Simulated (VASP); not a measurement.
# YGa (Cmcm) in VASP: notebook

Runs on YGa. Level: PBEsol. Tasks: single point.

All numbers are computed with VASP 6.6.1; they aren't measurements. Logs are shortened: lines on timing, memory, paths and dates and some standing lists are left out, and cuts for length are marked.

## 1. The cell of the first run

Symmetry: Cmcm, No. 63, orthorhombic system. The conventional cell has a = 4.302 Å, b = 10.860 Å, c = 4.073 Å, α = 90.00°, β = 90.00°, γ = 90.00°. Within 4.1 Å of Y (site symmetry m2m) lie 7 Ga at 3.02 to 3.22 Å and 8 Y at 3.62 to 4.07 Å. Ga (site symmetry m2m) has 2 Ga at 2.72 Å and 7 Y at 3.02 to 3.22 Å within 3.6 Å.

## 2. Single point, PBEsol

INCAR reads:

```
SYSTEM = YGa
ALGO = Normal ; EDIFF = 1E-6
ENCUT = 500 ; GGA = PS
GGA_COMPAT = .FALSE. ; ISIF = 2
ISMEAR = -1 ; LASPH = .TRUE.
LCHARG = .TRUE. ; LELF = .TRUE.
LREAL = .FALSE. ; LVHAR = .TRUE.
LWAVE = .FALSE. ; NBANDS = 32
NELM = 120 ; PREC = Accurate
SIGMA = 0.1
```

KPOINTS reads:

```
k-points
0
G
  6 6 6
  0 0 0
```

POSCAR reads:

```
YGa
1.0
    2.1510000000     -5.4300000000      0.0000000000
    2.1510000000      5.4300000000      0.0000000000
    0.0000000000      0.0000000000      4.0730000000
Y Ga
2 2
Direct
    0.8620000000      0.1380000000      0.7500000000
    0.1380000000      0.8620000000      0.2500000000
    0.5830000000      0.4170000000      0.7500000000
    0.4170000000      0.5830000000      0.2500000000
```

Potentials or basis: VASP PAW PBE potentials, release 64 (Y_sv, Ga_d).

Launch:

```sh
$ cat potpaw_PBE.64/Y_sv/POTCAR potpaw_PBE.64/Ga_d/POTCAR > POTCAR
$ mpirun -np 1 vasp_std > vasp.out
```

OUTCAR:

```text
SYSTEM = YGa
   EDIFF = 1E-6
   ENCUT = 500
   GGA = PS
   ISIF = 2
   ISMEAR = -1
   LASPH = .TRUE.
   LREAL = .FALSE.
   NELM = 120
   PREC = Accurate

 ion  position               nearest neighbor table
   1  0.862  0.138  0.750-   4 3.02   4 3.02   4 3.02   4 3.02   3 3.03   3 3.22   3 3.22   2 3.62
                             2 3.62   2 3.83   2 3.83   2 3.83   2 3.83
   2  0.138  0.862  0.250-   3 3.02   3 3.02   3 3.02   3 3.02   4 3.03   4 3.22   4 3.22   1 3.62
                             1 3.62   1 3.83   1 3.83   1 3.83   1 3.83
   3  0.583  0.417  0.750-   4 2.72   4 2.72   2 3.02   2 3.02   2 3.02   2 3.02   1 3.03   1 3.22
                             1 3.22
   4  0.417  0.583  0.250-   3 2.72   3 2.72   1 3.02   1 3.02   1 3.02   1 3.02   2 3.03   2 3.22
                             2 3.22

  LATTYP: Found a base centered orthorhombic cell.
 ALAT       =     4.3020000000
 B/A-ratio  =     2.5244072524
 C/A-ratio  =     0.9467689447

  Lattice vectors:

 A1 = (   2.1510000000,  -5.4300000000,   0.0000000000)
 A2 = (   2.1510000000,   5.4300000000,   0.0000000000)
 A3 = (   0.0000000000,   0.0000000000,   4.0730000000)

Analysis of symmetry for initial positions (statically):
=====================================================================
 Subroutine PRICEL returns:
 Original cell was already a primitive cell.

 Routine SETGRP: Setting up the symmetry group for a
 base centered orthorhombic supercell.

 Subroutine GETGRP returns: Found  8 space group operations
 (whereof  4 operations were pure point group operations)
 out of a pool of  8 trial point group operations.

The static configuration has the point symmetry C_2h.
 The point group associated with its full space group is D_2h.

Analysis of symmetry for dynamics (positions and initial velocities):
=====================================================================
 Subroutine PRICEL returns:
 Original cell was already a primitive cell.

 Routine SETGRP: Setting up the symmetry group for a
 base centered orthorhombic supercell.

 Subroutine GETGRP returns: Found  8 space group operations
 (whereof  4 operations were pure point group operations)
 out of a pool of  8 trial point group operations.

The dynamic configuration has the point symmetry C_2h.
 The point group associated with its full space group is D_2h.

 Subroutine INISYM returns: Found  8 space group operations
 (whereof  4 operations are pure point group operations),
 and found     1 'primitive' translations

[... 100 lines left out ...]
   EDIFFG = 0.1E-04   stopping-criterion for IOM
   NSW    =      0    number of steps for IOM
   IBRION =     -1    ionic relax: 0-MD 1-quasi-New 2-CG
   NFREE  =      0    steps in history (QN), initial steepest desc. (CG)
   ISIF   =      2    stress and relaxation
   ISYM   =      2    0-nonsym 1-usesym 2-fastsym
   POTIM  = 0.5000    time-step for ionic-motion
   TEBEG  =    0.0;   TEEND  =   0.0 temperature during run
   PSTRESS=    0.0 pullay stress
   NELECT =      48.0000    total number of electrons
   NUPDOWN=      -1.0000    fix difference up-down
   EMIN   =  10.00;   EMAX   =-10.00  energy-range for DOS
   EFERMI =   0.00;   METHOD = LEGACY
   ISMEAR =    -1;   SIGMA  =   0.10  broadening in eV -4-tet -1-fermi 0-gaus
   EFERMI_NEDOS =   21; number of points for ismear=-14 and -15
   IALGO  =     38    algorithm
   IMIX   =      4    mixing-type and parameters
     AMIX     =   0.40;   BMIX     =  1.00
     AMIX_MAG =   1.60;   BMIX_MAG =  1.00
  volume/ion in A,a.u.               =      23.79       160.52
  Fermi-wavevector in a.u.,A,eV,Ry     =   1.303248  2.462781 23.108884  1.698455
  Thomas-Fermi vector in A             =   2.434263
   LORBIT       =      0    0 simple, 1 ext, 2 COOP (PROOUT), +10 PAW based schemes
   GGA     = PS    functional components
   LHFCALC =     F    Hartree Fock is set to
   AEXX    =    0.0000 exact exchange contribution
   IVDW    =     0    specifies the selected vdW correction
   LEPSILON=     F    determine dielectric tensor
   LRPA    =     F    only Hartree local field effects (RPA)
 non-spin polarized calculation
  energy-cutoff  :      500.00
  volume of cell :       95.14
 maximum number of plane-waves:      2442
 NGX is ok and might be reduce to    48
   NGX = 21   NGY = 21   NGZ = 15

 number of electron      48.0000017 magnetization

 Free energy of the ion-electron system (eV)
  ---------------------------------------------------
  ext. energy  EPLUGINS =         0.00000000
  ---------------------------------------------------
  free energy    TOTEN  =       -23.12048955 eV

  energy without entropy =      -23.00203503  energy(sigma->0) =      -23.06126229

 E-fermi :   3.8949     XC(G=0): -10.4501

 val. band max:        3.8928678212   @ k =   0.1667   0.1667   0.5000
 cond. band min:       3.8953139013   @ k =   0.3333   0.0000   0.5000
 fundamental gap:      0.0024460801
 Fermi energy:         3.8949245249

 k-point     1 :       0.0000    0.0000    0.0000
  band No.  band energies     occupation
      1     -38.4069      2.00000
      2     -38.3682      2.00000
      3     -18.5895      2.00000
      4     -18.4316      2.00000
      5     -18.4172      2.00000
      6     -18.3841      2.00000
[... 829 lines left out ...]
     31       7.8303      0.00000
     32       8.1358      0.00000

 [... further k-points ...]

------------------------ aborting loop because EDIFF is reached ----------------------------------------

  FORCE on cell =-STRESS in cart. coord.  units (eV):
  Direction    XX          YY          ZZ          XY          YZ          ZX
  --------------------------------------------------------------------------------------
  -------------------------------------------------------------------------------------
  Total       -0.6573188     -1.1023331     -1.5156550      0.0000000      0.0000000      0.0000000
  in kB      -11.0688371    -18.5625992    -25.5226811      0.0000000      0.0000000      0.0000000
  external PRESSURE =     -18.3847058 kB  Pullay stress =       0.0000000 kB

 VOLUME and BASIS-vectors are now :
 -----------------------------------------------------------------------------
  energy-cutoff  :      500.00
  volume of cell :       95.14
      direct lattice vectors                 reciprocal lattice vectors
     2.151000000 -5.430000000  0.000000000     0.232450023 -0.092081031  0.000000000
     2.151000000  5.430000000  0.000000000     0.232450023  0.092081031  0.000000000
     0.000000000  0.000000000  4.073000000     0.000000000  0.000000000  0.245519273

 POSITION                                       TOTAL-FORCE (eV/Angst)
 -----------------------------------------------------------------------------------
      2.15100     -3.93132      3.05475         0.000000      0.010937      0.000000
      2.15100      3.93132      1.01825         0.000000     -0.010937      0.000000
      2.15100     -0.90138      3.05475         0.000000      0.500414     -0.000000
      2.15100      0.90138      1.01825         0.000000     -0.500414      0.000000
 -----------------------------------------------------------------------------------
    total drift:                                0.000000      0.000000     -0.000000

  FREE ENERGIE OF THE ION-ELECTRON SYSTEM (eV)
  ---------------------------------------------------
  free  energy   TOTEN  =       -23.1204895506 eV

  energy  without entropy=      -23.0020350289  energy(sigma->0) =      -23.06126229
```

OSZICAR:

```text
N       E                     dE             d eps       ncg     rms          rms(c)
DAV:   1     0.376202474902E+03    0.37620E+03   -0.22366E+04  3488   0.209E+03
DAV:   2     0.217112781081E+02   -0.35449E+03   -0.34034E+03  3528   0.522E+02
DAV:   3    -0.204275790105E+02   -0.42139E+02   -0.40953E+02  4232   0.134E+02
DAV:   4    -0.244962163713E+02   -0.40686E+01   -0.40346E+01  5512   0.299E+01
DAV:   5    -0.246074676848E+02   -0.11125E+00   -0.11122E+00  4480   0.485E+00    0.387E+01
DAV:   6    -0.232870884508E+02    0.13204E+01   -0.21699E+00  4016   0.666E+00    0.261E+01
DAV:   7    -0.231844691484E+02    0.10262E+00   -0.25613E+00  4496   0.842E+00    0.564E+00
DAV:   8    -0.231255546801E+02    0.58914E-01   -0.46490E-01  4120   0.311E+00    0.172E+00
DAV:   9    -0.231207444479E+02    0.48102E-02   -0.46585E-02  4728   0.141E+00    0.465E-01
DAV:  10    -0.231208065210E+02   -0.62073E-04   -0.84433E-03  4424   0.438E-01    0.417E-01
DAV:  11    -0.231204807532E+02    0.32577E-03   -0.16442E-03  4144   0.195E-01    0.552E-02
DAV:  12    -0.231204905645E+02   -0.98114E-05   -0.16156E-04  4952   0.608E-02    0.560E-02
DAV:  13    -0.231204898860E+02    0.67858E-06   -0.10363E-05  3784   0.169E-02    0.108E-02
DAV:  14    -0.231204895506E+02    0.33533E-06   -0.13200E-06  3152   0.640E-03
   1 F= -.23120490E+02 E0= -.23061262E+02  d E =-.118455E+00
```

Run time: 2 min. Hardware: 1 thread of AMD EPYC 9R45 (Zen 5), shared host; peak memory 0.31 GiB.

What came out:

* Free energy: -23.1205 eV
* Pressure: -1.8 GPa
* Largest force: 0.500 eV/Å
* Band gap on the k mesh: zero (bands 24 and 25 overlap by 0.95 eV)

Forces on the atoms (eV/Å):
```
Y    0.000  0.011  0.000
Y    0.000 -0.011  0.000
Ga   0.000  0.500  0.000
Ga   0.000 -0.500  0.000
```

Levels at points of the mesh, in eV from the Fermi level:
```csv
k point,band 20,band 21,band 22,band 23,band 24,band 25,band 26,band 27,band 28,band 29
"(0.00, 0.00, 0.00)",-4.53,-1.45,-0.33,-0.24,0.51,0.91,1.49,1.83,2.84,3.22
"(0.50, 0.00, 0.00)",-4.13,-2.69,-1.99,-0.64,-0.60,0.95,1.62,2.57,2.86,3.12
"(0.50, 0.50, 0.00)",-5.46,-0.73,-0.17,0.00,0.12,0.36,2.02,2.38,2.51,2.77
"(0.00, 0.00, 0.50)",-5.98,-1.45,-1.45,-0.62,-0.62,-0.24,-0.24,3.86,3.86,4.03
"(0.50, 0.00, 0.50)",-5.71,-1.53,-1.53,-0.83,-0.83,0.00,0.00,3.65,3.65,4.25
"(0.50, 0.50, 0.50)",-5.57,-2.83,-2.83,-0.09,-0.09,0.69,0.69,2.38,2.38,3.33
```

Caveat: the PAW data sets were made with another functional, which shifts forces and pressure a little.

## 3. Single point, PBEsol

INCAR reads:

```
  PREC = Accurate
  ENCUT = 500
  EDIFF = 1E-6
  ISMEAR = -1
  SIGMA = 0.1
  LREAL = False
  LASPH = True
  NELM = 120
  ALGO = Normal
  ISIF = 2
  LWAVE = False
  LCHARG = False
  GGA = PS
  NBANDS = 32
  GGA_COMPAT = False
```

KPOINTS reads:

```
regular mesh
0
Gamma
  6 6 6
```

POSCAR is that of step 2.

Potentials or basis: VASP PAW PBE potentials, release 64 (Y_sv, Ga_d).

Launch:

```sh
$ cat potpaw_PBE.64/Y_sv/POTCAR potpaw_PBE.64/Ga_d/POTCAR > POTCAR
$ mpirun -np 1 vasp_std > vasp.out
```

OUTCAR:

```text
PREC = Accurate
   ENCUT = 500
   EDIFF = 1E-6
   ISMEAR = -1
   LREAL = False
   LASPH = True
   NELM = 120
   ISIF = 2
   GGA = PS

 ion  position               nearest neighbor table
   1  0.862  0.138  0.750-   4 3.02   4 3.02   4 3.02   4 3.02   3 3.03   3 3.22   3 3.22   2 3.62
                             2 3.62   2 3.83   2 3.83   2 3.83   2 3.83
   2  0.138  0.862  0.250-   3 3.02   3 3.02   3 3.02   3 3.02   4 3.03   4 3.22   4 3.22   1 3.62
                             1 3.62   1 3.83   1 3.83   1 3.83   1 3.83
   3  0.583  0.417  0.750-   4 2.72   4 2.72   2 3.02   2 3.02   2 3.02   2 3.02   1 3.03   1 3.22
                             1 3.22
   4  0.417  0.583  0.250-   3 2.72   3 2.72   1 3.02   1 3.02   1 3.02   1 3.02   2 3.03   2 3.22
                             2 3.22

  LATTYP: Found a base centered orthorhombic cell.
 ALAT       =     4.3020000000
 B/A-ratio  =     2.5244072524
 C/A-ratio  =     0.9467689447

  Lattice vectors:

 A1 = (   2.1510000000,  -5.4300000000,   0.0000000000)
 A2 = (   2.1510000000,   5.4300000000,   0.0000000000)
 A3 = (   0.0000000000,   0.0000000000,   4.0730000000)

Analysis of symmetry for initial positions (statically):
=====================================================================
 Subroutine PRICEL returns:
 Original cell was already a primitive cell.

 Routine SETGRP: Setting up the symmetry group for a
 base centered orthorhombic supercell.

 Subroutine GETGRP returns: Found  8 space group operations
 (whereof  4 operations were pure point group operations)
 out of a pool of  8 trial point group operations.

The static configuration has the point symmetry C_2h.
 The point group associated with its full space group is D_2h.

Analysis of symmetry for dynamics (positions and initial velocities):
=====================================================================
 Subroutine PRICEL returns:
 Original cell was already a primitive cell.

 Routine SETGRP: Setting up the symmetry group for a
[... 129 lines left out ...]
   IMIX   =      4    mixing-type and parameters
     AMIX     =   0.40;   BMIX     =  1.00
     AMIX_MAG =   1.60;   BMIX_MAG =  1.00
  volume/ion in A,a.u.               =      23.79       160.52
  Fermi-wavevector in a.u.,A,eV,Ry     =   1.303248  2.462781 23.108884  1.698455
  Thomas-Fermi vector in A             =   2.434263
   LORBIT       =      0    0 simple, 1 ext, 2 COOP (PROOUT), +10 PAW based schemes
   GGA     = PS    functional components
   LHFCALC =     F    Hartree Fock is set to
   AEXX    =    0.0000 exact exchange contribution
   IVDW    =     0    specifies the selected vdW correction
   LEPSILON=     F    determine dielectric tensor
   LRPA    =     F    only Hartree local field effects (RPA)
 non-spin polarized calculation
  energy-cutoff  :      500.00
  volume of cell :       95.14
 maximum number of plane-waves:      2442
 NGX is ok and might be reduce to    48
   NGX = 21   NGY = 21   NGZ = 15

 number of electron      48.0000017 magnetization

 Free energy of the ion-electron system (eV)
  ---------------------------------------------------
  ext. energy  EPLUGINS =         0.00000000
  ---------------------------------------------------
  free energy    TOTEN  =       -23.12048955 eV

  energy without entropy =      -23.00203503  energy(sigma->0) =      -23.06126229

 E-fermi :   3.8949     XC(G=0): -10.4501

 val. band max:        3.8928678212   @ k =   0.1667   0.1667   0.5000
 cond. band min:       3.8953139013   @ k =   0.3333   0.0000   0.5000
 fundamental gap:      0.0024460801
 Fermi energy:         3.8949245249

 k-point     1 :       0.0000    0.0000    0.0000
  band No.  band energies     occupation
      1     -38.4069      2.00000
      2     -38.3682      2.00000
      3     -18.5895      2.00000
      4     -18.4316      2.00000
      5     -18.4172      2.00000
      6     -18.3841      2.00000
[... 829 lines left out ...]
     31       7.8303      0.00000
     32       8.1358      0.00000

 [... further k-points ...]

------------------------ aborting loop because EDIFF is reached ----------------------------------------

  FORCE on cell =-STRESS in cart. coord.  units (eV):
  Direction    XX          YY          ZZ          XY          YZ          ZX
  --------------------------------------------------------------------------------------
  -------------------------------------------------------------------------------------
  Total       -0.6573188     -1.1023331     -1.5156550      0.0000000      0.0000000      0.0000000
  in kB      -11.0688371    -18.5625992    -25.5226811      0.0000000      0.0000000      0.0000000
  external PRESSURE =     -18.3847058 kB  Pullay stress =       0.0000000 kB

 VOLUME and BASIS-vectors are now :
 -----------------------------------------------------------------------------
  energy-cutoff  :      500.00
  volume of cell :       95.14
      direct lattice vectors                 reciprocal lattice vectors
     2.151000000 -5.430000000  0.000000000     0.232450023 -0.092081031  0.000000000
     2.151000000  5.430000000  0.000000000     0.232450023  0.092081031  0.000000000
     0.000000000  0.000000000  4.073000000     0.000000000  0.000000000  0.245519273

 POSITION                                       TOTAL-FORCE (eV/Angst)
 -----------------------------------------------------------------------------------
      2.15100     -3.93132      3.05475         0.000000      0.010937      0.000000
      2.15100      3.93132      1.01825         0.000000     -0.010937      0.000000
      2.15100     -0.90138      3.05475         0.000000      0.500414     -0.000000
      2.15100      0.90138      1.01825         0.000000     -0.500414      0.000000
 -----------------------------------------------------------------------------------
    total drift:                                0.000000      0.000000     -0.000000

  FREE ENERGIE OF THE ION-ELECTRON SYSTEM (eV)
  ---------------------------------------------------
  free  energy   TOTEN  =       -23.1204895506 eV

  energy  without entropy=      -23.0020350289  energy(sigma->0) =      -23.06126229
```

OSZICAR:

```text
N       E                     dE             d eps       ncg     rms          rms(c)
DAV:   1     0.376202474902E+03    0.37620E+03   -0.22366E+04  3488   0.209E+03
DAV:   2     0.217112781081E+02   -0.35449E+03   -0.34034E+03  3528   0.522E+02
DAV:   3    -0.204275790105E+02   -0.42139E+02   -0.40953E+02  4232   0.134E+02
DAV:   4    -0.244962163713E+02   -0.40686E+01   -0.40346E+01  5512   0.299E+01
DAV:   5    -0.246074676848E+02   -0.11125E+00   -0.11122E+00  4480   0.485E+00    0.387E+01
DAV:   6    -0.232870884508E+02    0.13204E+01   -0.21699E+00  4016   0.666E+00    0.261E+01
DAV:   7    -0.231844691484E+02    0.10262E+00   -0.25613E+00  4496   0.842E+00    0.564E+00
DAV:   8    -0.231255546801E+02    0.58914E-01   -0.46490E-01  4120   0.311E+00    0.172E+00
DAV:   9    -0.231207444479E+02    0.48102E-02   -0.46585E-02  4728   0.141E+00    0.465E-01
DAV:  10    -0.231208065210E+02   -0.62073E-04   -0.84433E-03  4424   0.438E-01    0.417E-01
DAV:  11    -0.231204807532E+02    0.32577E-03   -0.16442E-03  4144   0.195E-01    0.552E-02
DAV:  12    -0.231204905645E+02   -0.98114E-05   -0.16156E-04  4952   0.608E-02    0.560E-02
DAV:  13    -0.231204898860E+02    0.67858E-06   -0.10363E-05  3784   0.169E-02    0.108E-02
DAV:  14    -0.231204895506E+02    0.33533E-06   -0.13200E-06  3152   0.640E-03
   1 F= -.23120490E+02 E0= -.23061262E+02  d E =-.118455E+00
```

stdout:

```text
POSCAR found type information on POSCAR Y Ga
 POSCAR found :  2 types and       4 ions
 scaLAPACK will be used
 -----------------------------------------------------------------------------
|                                                                             |
|                                                                             |
|     You enforced a specific xc type in the INCAR file but a different       |
|     I HOPE YOU KNOW WHAT YOU ARE DOING!                                     |
|                                                                             |
 -----------------------------------------------------------------------------

 LDA part: xc-table for (Slater+PW92), standard interpolation
 POSCAR, INCAR and KPOINTS ok, starting setup
 FFT: planning ... GRIDC
 FFT: planning ... GRID_SOFT
 FFT: planning ... GRID
 WAVECAR not read
 entering main loop
```

It took 2 min on 1 thread of AMD EPYC 9R45 (Zen 5), shared host; peak memory 0.31 GiB.

What came out:

* Free energy: -23.1205 eV
* Pressure: -1.8 GPa
* Largest force: 0.500 eV/Å
* Band gap on the k mesh: zero (bands 24 and 25 overlap by 0.95 eV)

Forces in eV/Å, atoms in the order of the input:
```
Y    0.000  0.011  0.000
Y    0.000 -0.011  0.000
Ga   0.000  0.500  0.000
Ga   0.000 -0.500  0.000
```

Stress tensor (GPa, compression positive):
```
-1.11  0.00  0.00
 0.00 -1.86  0.00
 0.00  0.00 -2.55
```

Levels at points of the mesh, in eV from the Fermi level:
| k point | band 21 | band 22 | band 23 | band 24 | band 25 | band 26 | band 27 | band 28 |
| --- | --- | --- | --- | --- | --- | --- | --- | --- |
| (0.00, 0.00, 0.00) | -1.45 | -0.33 | -0.24 | 0.51 | 0.91 | 1.49 | 1.83 | 2.84 |
| (0.50, 0.00, 0.00) | -2.69 | -1.99 | -0.64 | -0.60 | 0.95 | 1.62 | 2.57 | 2.86 |
| (0.50, 0.50, 0.00) | -0.73 | -0.17 | 0.00 | 0.12 | 0.36 | 2.02 | 2.38 | 2.51 |
| (0.00, 0.00, 0.50) | -1.45 | -1.45 | -0.62 | -0.62 | -0.24 | -0.24 | 3.86 | 3.86 |
| (0.50, 0.00, 0.50) | -1.53 | -1.53 | -0.83 | -0.83 | 0.00 | 0.00 | 3.65 | 3.65 |
| (0.50, 0.50, 0.50) | -2.83 | -2.83 | -0.09 | -0.09 | 0.69 | 0.69 | 2.38 | 2.38 |

Caveat: the PAW data sets were made with another functional, which shifts forces and pressure a little.
